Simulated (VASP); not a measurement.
# TaAl3 (I4/mmm) in VASP: further runs, part 2 of 2

VASP 6.6.1. Earlier steps stand in the parts before.

## (3) Single point, r2SCAN (volume scaled by 1.03, then relaxed in part)

Contents of POSCAR:

```
TaAl3
1.0
   -1.9370104513      1.9370104513      4.2941913884
    1.9370104513     -1.9370104513      4.2941913884
    1.9370104513      1.9370104513     -4.2941913884
Ta Al
1 3
Direct
    0.5000000000      0.5000000000      0.0000000000
    0.0000000000      0.0000000000      0.0000000000
    0.7500000000      0.2500000000      0.5000000000
    0.2500000000      0.7500000000      0.5000000000
```

Contents of INCAR.step1:

```
  ALGO = Normal
  EDIFF = 1E-4
  ENCUT = 520
  GGA = PE
  ISMEAR = 0
  LASPH = True
  LCHARG = False
  LREAL = False
  LWAVE = True
  NBANDS = 18
  NELM = 60
  PREC = Accurate
  SIGMA = 0.1
```

Contents of INCAR.step2:

```
  ALGO = Normal
  EDIFF = 1E-6
  ENCUT = 520
  ISIF = 2
  ISMEAR = 0
  ISTART = 1
  LASPH = True
  LCHARG = False
  LMIXTAU = True
  LREAL = False
  LWAVE = False
  METAGGA = R2SCAN
  NBANDS = 18
  NELM = 60
  PREC = Accurate
  SIGMA = 0.1
```

Contents of KPOINTS:

```
k-points
0
Gamma
  16 16 16
```

Potentials or basis: VASP PAW PBE potentials, release 64 (Ta_pv, Al).

Launch:

```
cat potpaw_PBE.64/Ta_pv/POTCAR potpaw_PBE.64/Al/POTCAR > POTCAR
cp INCAR.step1 INCAR
mpirun -np 1 vasp_std > vasp.out
cp INCAR.step2 INCAR
mpirun -np 1 vasp_std > vasp.out
```

OUTCAR:

```text
EDIFF = 1E-6
   ENCUT = 520
   ISIF = 2
   ISMEAR = 0
   ISTART = 1
   LASPH = True
   LREAL = False
   METAGGA = R2SCAN
   NELM = 60
   PREC = Accurate

 ion  position               nearest neighbor table
   1  0.500  0.500  0.000-   2 2.74   2 2.74   2 2.74   2 2.74   4 2.89   3 2.89   4 2.89   3 2.89
                             4 2.89   4 2.89   3 2.89   3 2.89
   2  0.000  0.000  0.000-   1 2.74   1 2.74   1 2.74   1 2.74   4 2.89   3 2.89   4 2.89   4 2.89
                             3 2.89   3 2.89   4 2.89   3 2.89
[... 711 lines left out ...]
  --------------------------------------------------------------------------------------
  -------------------------------------------------------------------------------------
  Total       -1.6884970     -1.6884970     -1.6572513      0.0000000      0.0000000      0.0000000
  in kB      -41.9764355    -41.9764355    -41.1996593      0.0000000      0.0000000      0.0000000
  external PRESSURE =     -41.7175101 kB  Pullay stress =       0.0000000 kB

 VOLUME and BASIS-vectors are now :
 -----------------------------------------------------------------------------
  energy-cutoff  :      520.00
  volume of cell :       64.45
      direct lattice vectors                 reciprocal lattice vectors
    -1.937010451  1.937010451  4.294191388     0.000000000  0.258129738  0.116436357
     1.937010451 -1.937010451  4.294191388     0.258129738  0.000000000  0.116436357
     1.937010451  1.937010451 -4.294191388     0.258129738  0.258129738  0.000000000

 POSITION                                       TOTAL-FORCE (eV/Angst)
 -----------------------------------------------------------------------------------
      0.00000      0.00000      4.29419        -0.000000      0.000000      0.000000
      0.00000      0.00000      0.00000        -0.000000      0.000000      0.000000
      0.00000      1.93701      2.14710         0.000000     -0.000000      0.000000
      1.93701      0.00000      2.14710        -0.000000      0.000000     -0.000000
 -----------------------------------------------------------------------------------
    total drift:                               -0.000000     -0.000000      0.000000

  FREE ENERGIE OF THE ION-ELECTRON SYSTEM (eV)
  ---------------------------------------------------
  free  energy   TOTEN  =       -70.2559813304 eV

  energy  without entropy=      -70.2527497785  energy(sigma->0) =      -70.25436555
```

OUTCAR.step1:

```text
EDIFF = 1E-4
   ENCUT = 520
   GGA = PE
   ISMEAR = 0
[... 738 lines left out ...]
      0.00000      0.00000      4.29419        -0.000000      0.000000      0.000000
      0.00000      0.00000      0.00000        -0.000000      0.000000      0.000000
      0.00000      1.93701      2.14710        -0.000000      0.000000     -0.000000
      1.93701      0.00000      2.14710         0.000000     -0.000000     -0.000000
 -----------------------------------------------------------------------------------
    total drift:                               -0.000000     -0.000000      0.000000

  FREE ENERGIE OF THE ION-ELECTRON SYSTEM (eV)
  ---------------------------------------------------
  free  energy   TOTEN  =       -24.3138621893 eV

  energy  without entropy=      -24.3101922727  energy(sigma->0) =      -24.31202723
```

OSZICAR.step1:

```text
N       E                     dE             d eps       ncg     rms          rms(c)
DAV:   1     0.821922995636E+02    0.82192E+02   -0.93465E+03 12652   0.961E+02
DAV:   2    -0.224739614741E+02   -0.10467E+03   -0.10213E+03 15604   0.228E+02
DAV:   3    -0.250473042146E+02   -0.25733E+01   -0.25345E+01 16312   0.316E+01
DAV:   4    -0.250741993995E+02   -0.26895E-01   -0.26866E-01 15474   0.348E+00
DAV:   5    -0.250746625604E+02   -0.46316E-03   -0.46314E-03 15840   0.481E-01    0.137E+01
DAV:   6    -0.244141865653E+02    0.66048E+00   -0.24652E+00 14452   0.915E+00    0.591E+00
DAV:   7    -0.243377256617E+02    0.76461E-01   -0.18414E-01 13740   0.221E+00    0.297E+00
DAV:   8    -0.243142543785E+02    0.23471E-01   -0.31348E-02 15426   0.126E+00    0.316E-01
DAV:   9    -0.243138896301E+02    0.36475E-03   -0.12813E-03 15618   0.226E-01    0.130E-01
DAV:  10    -0.243138621893E+02    0.27441E-04   -0.19323E-04 10970   0.971E-02
   1 F= -.24313862E+02 E0= -.24312027E+02  d E =-.366992E-02
```

It took 24 min on 1 thread of AMD EPYC 9R45 (Zen 5), shared host; peak memory 0.51 GiB.

What came out:

```yaml
Free_energy: -70.2560 eV
Pressure: -4.2 GPa
Band_gap_on_the_k_mesh: zero (band 10 reaches 8.08 eV, above the bottom of band 11 at 7.63 eV)
```

Stress tensor (GPa, compression positive):
```
-4.20  0.00  0.00
 0.00 -4.20  0.00
 0.00  0.00 -4.12
```

Caveat: the PAW data sets were made with another functional, which shifts forces and pressure a little; spin-orbit coupling is left out, which moves the levels of the heavy elements.

## (4) Single point, r2SCAN

Contents of POSCAR:

```
TaAl3
1.0
   -1.9180189298      1.9180189298      4.2520887616
    1.9180189298     -1.9180189298      4.2520887616
    1.9180189298      1.9180189298     -4.2520887616
Ta Al
1 3
Direct
    0.5000000000      0.5000000000      0.0000000000
    0.0000000000      0.0000000000      0.0000000000
    0.7500000000      0.2500000000      0.5000000000
    0.2500000000      0.7500000000      0.5000000000
```

Contents of INCAR.step1:

```
SYSTEM = TaAl3
PREC     = Accurate       ! precision mode
ENCUT    = 520            ! plane-wave cutoff, eV
ISMEAR   = 0              ! smearing method
SIGMA    = 0.1            ! smearing width, eV
LREAL    = .False.        ! projectors in reciprocal space
LASPH    = .True.         ! aspherical terms in the spheres
NELM     = 100            ! most SCF steps
NBANDS   = 18             ! bands
GGA      = PE             ! functional
ALGO     = Normal         ! electronic algorithm
EDIFF    = 1E-4           ! SCF threshold, eV
LWAVE    = .True.         ! write WAVECAR
LCHARG   = .False.        ! write CHGCAR
```

Contents of INCAR.step2:

```
SYSTEM = TaAl3
PREC     = Accurate       ! precision mode
ENCUT    = 520            ! plane-wave cutoff, eV
EDIFF    = 1E-7           ! SCF threshold, eV
ISMEAR   = 0              ! smearing method
SIGMA    = 0.1            ! smearing width, eV
LREAL    = .False.        ! projectors in reciprocal space
LASPH    = .True.         ! aspherical terms in the spheres
NELM     = 100            ! most SCF steps
ALGO     = Normal         ! electronic algorithm
ISIF     = 2              ! what is computed and relaxed
LWAVE    = .False.        ! write WAVECAR
LCHARG   = .False.        ! write CHGCAR
METAGGA  = R2SCAN         ! meta-GGA
LMIXTAU  = .True.       
NBANDS   = 18             ! bands
ISTART   = 1
```

Contents of KPOINTS:

```
regular mesh
0
Gamma
  16 16 16
  0 0 0
```

Launch:

```
cat potpaw_PBE.64/Ta_pv/POTCAR potpaw_PBE.64/Al/POTCAR > POTCAR
cp INCAR.step1 INCAR
mpirun -np 1 vasp_std > vasp.out
cp INCAR.step2 INCAR
mpirun -np 1 vasp_std > vasp.out
```

It took 85 min on 1 thread of AMD EPYC, shared host; peak memory 0.5 GiB.

It converged, with:

```yaml
Free_energy: -70.2820 eV
Pressure: -0.2 GPa
Band_gap_on_the_k_mesh: zero (band 10 reaches 8.37 eV, above the bottom of band 11 at 7.94 eV)
```

Levels at points of the mesh, in eV from the Fermi level:
| k point | band 6 | band 7 | band 8 | band 9 | band 10 | band 11 | band 12 | band 13 | band 14 | band 15 |
| --- | --- | --- | --- | --- | --- | --- | --- | --- | --- | --- |
| (0.00, 0.00, 0.00) | -3.24 | -2.94 | -2.40 | -2.40 | 0.13 | 1.31 | 1.31 | 1.95 | 2.16 | 4.79 |
| (0.50, 0.00, 0.00) | -5.12 | -3.45 | -2.43 | -1.36 | -0.34 | 1.67 | 1.95 | 2.71 | 3.33 | 4.33 |
| (0.50, 0.50, 0.00) | -5.60 | -4.53 | -3.59 | -3.37 | -2.29 | 1.36 | 2.48 | 2.56 | 3.02 | 3.42 |
| (0.50, 0.50, 0.50) | -3.51 | -1.52 | -1.52 | -1.34 | -0.04 | -0.04 | 0.35 | 3.15 | 5.65 | 6.08 |

Caveat: the PAW data sets were made with another functional, which shifts forces and pressure a little; spin-orbit coupling is left out, which moves the levels of the heavy elements.
